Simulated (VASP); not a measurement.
# ZnSe (F-43m) in VASP: single point with PBE0

Aim: the single point of ZnSe with PBE0.

All numbers are computed with VASP 6.6.1; they aren't measurements. Logs are shortened: lines on timing, memory, paths and dates and some standing lists are left out, and cuts for length are marked.

**Experimental background.**

“Alloy Disordering Effects on the Thermal Conductivity and Energy Gap Temperature Dependence of Cd1−xZnxSe Ternary Crystals Grown by the Bridgman Method”, 2023, pmc:10253836 reports, for a bulk crystal of ZnSe at 300 K: band gap 2.695 ± 0.003 eV (an exciton energy, a little under the gap).

The results are compared with them further down.

## (1) The cell of the first run

It takes space group F-43m (No. 216, cubic). The conventional cell has a = 5.665 Å, b = 5.665 Å, c = 5.665 Å, α = 90.00°, β = 90.00°, γ = 90.00°. Within 3.2 Å of Zn (site symmetry -43m) lie 4 Se at 2.45 Å. Se (site symmetry -43m) has 4 Zn at 2.45 Å within 3.2 Å.

## (2) Single point, PBE0

Input file POSCAR:

```
ZnSe
1.0
    0.0000000000      2.8324246733      2.8324246733
    2.8324246733      0.0000000000      2.8324246733
    2.8324246733      2.8324246733      0.0000000000
Zn Se
1 1
Direct
    0.0000000000      0.0000000000      0.0000000000
    0.2500000000      0.2500000000      0.2500000000
```

Input file INCAR.step1:

```
PREC = Accurate ; ENCUT = 400
EDIFF = 1E-5 ; ISMEAR = 0
SIGMA = 0.01 ; LREAL = False
LASPH = True ; NELM = 120
ALGO = Normal ; ISIF = 2
LWAVE = True ; LCHARG = False
NBANDS = 16 ; GGA = PE
GGA_COMPAT = False
```

Input file INCAR.step2:

```
PREC = Accurate ; ENCUT = 400
EDIFF = 1E-6 ; ISMEAR = 0
SIGMA = 0.01 ; LREAL = False
LASPH = True ; NELM = 120
ALGO = Normal ; ISIF = 2
LWAVE = False ; LCHARG = False
GGA = PE ; LHFCALC = True
AEXX = 0.25 ; PRECFOCK = Normal
NBANDS = 16 ; ISTART = 1
GGA_COMPAT = False
```

Input file KPOINTS:

```
Automatic mesh
0
Gamma
  6 6 6
```

Potentials or basis: VASP PAW PBE potentials, release 64 (Zn, Se).

Launch:

```console
$ cat potpaw_PBE.64/Zn/POTCAR potpaw_PBE.64/Se/POTCAR > POTCAR
$ cp INCAR.step1 INCAR
$ mpirun -np 1 vasp_std > vasp.out
$ cp INCAR.step2 INCAR
$ mpirun -np 1 vasp_std > vasp.out
```

OUTCAR:

```text
PREC = Accurate
   ENCUT = 400
   EDIFF = 1E-6
   ISMEAR = 0
   LREAL = False
   LASPH = True
   NELM = 120
   ISIF = 2
   GGA = PE
   LHFCALC = True
   AEXX = 0.25
   PRECFOCK = Normal
   ISTART = 1

 ion  position               nearest neighbor table
   1  0.000  0.000  0.000-   2 2.45   2 2.45   2 2.45   2 2.45
   2  0.250  0.250  0.250-   1 2.45   1 2.45   1 2.45   1 2.45

  LATTYP: Found a face centered cubic cell.
 ALAT       =     5.6648493466

  Lattice vectors:

 A1 = (   0.0000000000,   2.8324246733,   2.8324246733)
 A2 = (   2.8324246733,   0.0000000000,   2.8324246733)
 A3 = (   2.8324246733,   2.8324246733,   0.0000000000)

Analysis of symmetry for initial positions (statically):
=====================================================================
 Subroutine PRICEL returns:
 Original cell was already a primitive cell.

 Routine SETGRP: Setting up the symmetry group for a
 face centered cubic supercell.

 Subroutine GETGRP returns: Found 24 space group operations
 (whereof 24 operations were pure point group operations)
 out of a pool of 48 trial point group operations.

The static configuration has the point symmetry T_d .

Analysis of symmetry for dynamics (positions and initial velocities):
=====================================================================
 Subroutine PRICEL returns:
 Original cell was already a primitive cell.

 Routine SETGRP: Setting up the symmetry group for a
 face centered cubic supercell.

 Subroutine GETGRP returns: Found 24 space group operations
 (whereof 24 operations were pure point group operations)
 out of a pool of 48 trial point group operations.

The dynamic configuration has the point symmetry T_d .

 Subroutine INISYM returns: Found 24 space group operations
 (whereof 24 operations are pure point group operations),
 and found     1 'primitive' translations

----------------------------------------------------------------------------------------

                                     Primitive cell

  volume of cell :      45.4470

  direct lattice vectors                    reciprocal lattice vectors
     0.000000000  2.832424673  2.832424673    -0.176527201  0.176527201  0.176527201
     2.832424673  0.000000000  2.832424673     0.176527201 -0.176527201  0.176527201
     2.832424673  2.832424673  0.000000000     0.176527201  0.176527201 -0.176527201

  length of vectors
     4.005653387  4.005653387  4.005653387     0.305754081  0.305754081  0.305754081

  position of ions in fractional coordinates (direct lattice)
     0.000000000  0.000000000  0.000000000
     0.250000000  0.250000000  0.250000000

  ion indices of the primitive-cell ions
   primitive index   ion index
                 1           1
                 2           2

----------------------------------------------------------------------------------------

 KPOINTS: Automatic mesh

Automatic generation of k-mesh.
 Grid dimensions read from file:
 generate k-points for:    6    6    6

 Generating k-lattice:

  Cartesian coordinates                     Fractional coordinates (reciprocal lattice)
    -0.029421200  0.029421200  0.029421200     0.166666667  0.000000000  0.000000000
     0.029421200 -0.029421200  0.029421200     0.000000000  0.166666667  0.000000000
     0.029421200  0.029421200 -0.029421200     0.000000000  0.000000000  0.166666667

  Length of vectors
     0.050959014  0.050959014  0.050959014

  Shift w.r.t. Gamma in fractional coordinates (k-lattice)
     0.000000000  0.000000000  0.000000000

 Subroutine IBZKPT returns following result:
 ===========================================

 Found     16 irreducible k-points:

 Following reciprocal coordinates:
            Coordinates               Weight
  0.000000  0.000000  0.000000      1.000000
  0.166667  0.000000  0.000000      8.000000
  0.333333  0.000000  0.000000      8.000000
  0.500000  0.000000  0.000000      4.000000
  0.166667  0.166667  0.000000      6.000000
  0.333333  0.166667  0.000000     24.000000
[... 8 lines left out ...]
 -0.333333  0.333333  0.166667     24.000000
 -0.333333  0.500000  0.166667     12.000000
   k-points           NKPTS =     16   k-points in BZ     NKDIM =    216   number of bands    NBANDS=     16
   number of dos      NEDOS =    301   number of ions     NIONS =      2
   total plane-waves  NPLWV =  21952
   dimension x,y,z NGX =    28 NGY =   28 NGZ =   28
   dimension x,y,z NGXF=    56 NGYF=   56 NGZF=   56
   ions per type =               1   1
   NGX,Y,Z   is equivalent  to a cutoff of  11.62, 11.62, 11.62 a.u.
   NGXF,Y,Z  is equivalent  to a cutoff of  23.24, 23.24, 23.24 a.u.
 SYSTEM =  unknown system
   PREC   = accura    normal or accurate (medium, high low for compatibility)
   ISTART =      1    job   : 0-new  1-cont  2-samecut
   ICHARG =      0    charge: 1-file 2-atom 10-const
   ISPIN  =      1    spin polarized calculation?
   LNONCOLLINEAR =      F non collinear calculations
   LSORBIT =      F    spin-orbit coupling
   LASPH  =      T    aspherical Exc in radial PAW
   ENCUT  =  400.0 eV  29.40 Ry    5.42 a.u.   6.53  6.53  6.53*2*pi/ulx,y,z
   NELM   =    120;   NELMIN=  2; NELMDL=  0     # of ELM steps
   EDIFF  = 0.1E-05   stopping-criterion for ELM
   LREAL  =      F    real-space projection
   EDIFFG = 0.1E-04   stopping-criterion for IOM
   NSW    =      0    number of steps for IOM
   IBRION =     -1    ionic relax: 0-MD 1-quasi-New 2-CG
   NFREE  =      0    steps in history (QN), initial steepest desc. (CG)
   ISIF   =      2    stress and relaxation
   ISYM   =      3    0-nonsym 1-usesym 2-fastsym
   POTIM  = 0.5000    time-step for ionic-motion
   TEBEG  =    0.0;   TEEND  =   0.0 temperature during run
   PSTRESS=    0.0 pullay stress
   NELECT =      18.0000    total number of electrons
   NUPDOWN=      -1.0000    fix difference up-down
   EMIN   =  10.00;   EMAX   =-10.00  energy-range for DOS
   EFERMI =   0.00;   METHOD = LEGACY
   ISMEAR =     0;   SIGMA  =   0.01  broadening in eV -4-tet -1-fermi 0-gaus
   EFERMI_NEDOS =   21; number of points for ismear=-14 and -15
   IALGO  =     38    algorithm
   IMIX   =      1    mixing-type and parameters
     AMIX     =   0.40;   BMIX     =  1.00
     AMIX_MAG =   1.60;   BMIX_MAG =  1.00
  volume/ion in A,a.u.               =      22.72       153.35
  Fermi-wavevector in a.u.,A,eV,Ry     =   1.202257  2.271936 19.666157  1.445422
  Thomas-Fermi vector in A             =   2.338043
   LORBIT       =      0    0 simple, 1 ext, 2 COOP (PROOUT), +10 PAW based schemes
   GGA     = PE    functional components
   LHFCALC =     T    Hartree Fock is set to
   PRECFOCK=normal    Normal, Fast or Accurate (Low or Medium for compatibility)
   ENCUT4O =  -1.0   cutoff for four orbital integrals eV
   NKREDX  =     1    reduce k-point grid by
   NKREDY  =     1    reduce k-point grid by
   NKREDZ  =     1    reduce k-point grid by
   AEXX    =    0.2500 exact exchange contribution
   HFSCREEN=    0.0000 screening length (either q_TF or 0.3 A-1)
   HFSCREENC=   0.0000 screening length for correlation (either q_TF or 0.3 A-1)
   ENCUTFOCK=  -1.0 apply spherical cutoff to Coloumb kernel
   IVDW    =     0    specifies the selected vdW correction
   LEPSILON=     F    determine dielectric tensor
   LRPA    =     F    only Hartree local field effects (RPA)
 non-spin polarized calculation
 Gauss-broadening in eV      SIGMA  =   0.01
  energy-cutoff  :      400.00
  volume of cell :       45.45
 maximum number of plane-waves:       869
 NGX is ok and might be reduce to    28
  NGX = 20; NGY = 20; NGZ = 20

 number of electron      18.0000014 magnetization

 Free energy of the ion-electron system (eV)
  ---------------------------------------------------
  ext. energy  EPLUGINS =         0.00000000
  ---------------------------------------------------
  free energy    TOTEN  =        -7.97110967 eV

  energy without entropy =       -7.97110967  energy(sigma->0) =       -7.97110967

 E-fermi :   0.6732     XC(G=0):  -7.3642

 val. band max:        0.6165615118   @ k =   0.0000   0.0000   0.0000
 cond. band min:       3.6763931509   @ k =   0.0000   0.0000   0.0000
 fundamental gap:      3.0598316390
 Fermi energy:         0.6732048348

 k-point     1 :       0.0000    0.0000    0.0000
  band No.  band energies     occupation
      1     -13.8473      2.00000
      2      -7.6269      2.00000
      3      -7.6269      2.00000
      4      -7.6269      2.00000
      5      -7.2954      2.00000
      6      -7.2954      2.00000
[... 8 lines left out ...]
     15      14.0706      0.00000
     16      14.0706      0.00000

 k-point     2 :       0.1667    0.0000    0.0000
  band No.  band energies     occupation
      1     -13.6548      2.00000
      2      -7.6023      2.00000
      3      -7.6023      2.00000
      4      -7.5875      2.00000
      5      -7.2968      2.00000
      6      -7.2968      2.00000
[... 8 lines left out ...]
     15      12.9832      0.00000
     16      13.6421      0.00000

 k-point     3 :       0.3333    0.0000    0.0000
  band No.  band energies     occupation
      1     -13.2247      2.00000
      2      -7.5610      2.00000
      3      -7.5610      2.00000
      4      -7.3879      2.00000
      5      -7.2907      2.00000
      6      -7.2907      2.00000
[... 8 lines left out ...]
     15      13.6550      0.00000
     16      13.6550      0.00000

 k-point     4 :       0.5000    0.0000    0.0000
  band No.  band energies     occupation
      1     -12.9810      2.00000
      2      -7.5458      2.00000
      3      -7.5458      2.00000
      4      -7.2812      2.00000
      5      -7.2812      2.00000
      6      -7.1102      2.00000
[... 8 lines left out ...]
     15      15.8823      0.00000
     16      15.8823      0.00000

 k-point     5 :       0.1667    0.1667    0.0000
  band No.  band energies     occupation
      1     -13.5905      2.00000
      2      -7.6069      2.00000
      3      -7.5784      2.00000
      4      -7.5784      2.00000
      5      -7.3110      2.00000
      6      -7.2847      2.00000
[... 8 lines left out ...]
     15      14.4860      0.00000
     16      14.8030      0.00000

 k-point     6 :       0.3333    0.1667    0.0000
  band No.  band energies     occupation
      1     -13.2359      2.00000
      2      -7.5614      2.00000
      3      -7.5305      2.00000
      4      -7.4705      2.00000
      5      -7.2991      2.00000
      6      -7.2763      2.00000
[... 8 lines left out ...]
     15      14.8679      0.00000
     16      15.1877      0.00000
[... 115 lines left out ...]
 k-point    13 :       0.5000    0.5000    0.0000
  band No.  band energies     occupation
      1     -12.6902      2.00000
      2      -7.5100      2.00000
      3      -7.4036      2.00000
      4      -7.4036      2.00000
      5      -7.2526      2.00000
      6      -7.0656      2.00000
[... 8 lines left out ...]
     15      16.6904      0.00000
     16      17.1737      0.00000

 k-point    14 :       0.5000    0.3333    0.1667
  band No.  band energies     occupation
      1     -12.9283      2.00000
      2      -7.5131      2.00000
      3      -7.4991      2.00000
      4      -7.3810      2.00000
      5      -7.2798      2.00000
      6      -7.1812      2.00000
[... 8 lines left out ...]
     15      15.6734      0.00000
     16      17.1815      0.00000

 k-point    15 :      -0.3333    0.3333    0.1667
  band No.  band energies     occupation
      1     -12.7632      2.00000
      2      -7.5055      2.00000
      3      -7.4750      2.00000
      4      -7.3307      2.00000
      5      -7.2954      2.00000
      6      -7.0056      2.00000
[... 8 lines left out ...]
     15      15.7844      0.00000
     16      16.8913      0.00000

 k-point    16 :      -0.3333    0.5000    0.1667
  band No.  band energies     occupation
      1     -12.6867      2.00000
      2      -7.4942      2.00000
      3      -7.4427      2.00000
      4      -7.3620      2.00000
      5      -7.2806      2.00000
      6      -6.9800      2.00000
[... 8 lines left out ...]
     15      16.6318      0.00000
     16      16.9017      0.00000

------------------------ aborting loop because EDIFF is reached ----------------------------------------

  FORCE on cell =-STRESS in cart. coord.  units (eV):
  Direction    XX          YY          ZZ          XY          YZ          ZX
  --------------------------------------------------------------------------------------
  -------------------------------------------------------------------------------------
  Total        0.2110069      0.2110069      0.2110069      0.0000000      0.0000000     -0.0000000
  in kB        7.4387889      7.4387889      7.4387889      0.0000000      0.0000000     -0.0000000
  external PRESSURE =       7.4387889 kB  Pullay stress =       0.0000000 kB

 VOLUME and BASIS-vectors are now :
 -----------------------------------------------------------------------------
  energy-cutoff  :      400.00
  volume of cell :       45.45
      direct lattice vectors                 reciprocal lattice vectors
     0.000000000  2.832424673  2.832424673    -0.176527201  0.176527201  0.176527201
     2.832424673  0.000000000  2.832424673     0.176527201 -0.176527201  0.176527201
     2.832424673  2.832424673  0.000000000     0.176527201  0.176527201 -0.176527201

 POSITION                                       TOTAL-FORCE (eV/Angst)
 -----------------------------------------------------------------------------------
      0.00000      0.00000      0.00000        -0.000000     -0.000000     -0.000000
      1.41621      1.41621      1.41621         0.000000      0.000000      0.000000
 -----------------------------------------------------------------------------------
    total drift:                                0.000101      0.000079      0.000059

  FREE ENERGIE OF THE ION-ELECTRON SYSTEM (eV)
  ---------------------------------------------------
  free  energy   TOTEN  =        -7.9711096710 eV

  energy  without entropy=       -7.9711096710  energy(sigma->0) =       -7.97110967
```

Run time: 37 min. Hardware: 1 thread of Intel Xeon Platinum 8259CL at 2.50GHz (Skylake/Cascade Lake), shared host; peak memory 0.18 GiB.

Results:

* Free energy: -7.9711 eV
* Pressure: 0.7 GPa
* Band gap on the k mesh: 3.06 eV

Caveat: the PAW data sets were made with another functional, which shifts forces and pressure a little.

## (3) Comparison with measurements

Step 2. A measured gap of ZnSe is 2.695 eV (an exciton energy, a little under the gap; 300 K; “Alloy Disordering Effects on the Thermal Conductivity and Energy Gap Temperature Dependence of Cd1−xZnxSe Ternary Crystals Grown by the Bridgman Method”, 2023, pmc:10253836); the calculated 3.06 eV misses it by +0.36 eV. Spin-orbit coupling on Se is left out. The value is that of PBE0, without temperature or zero-point motion.
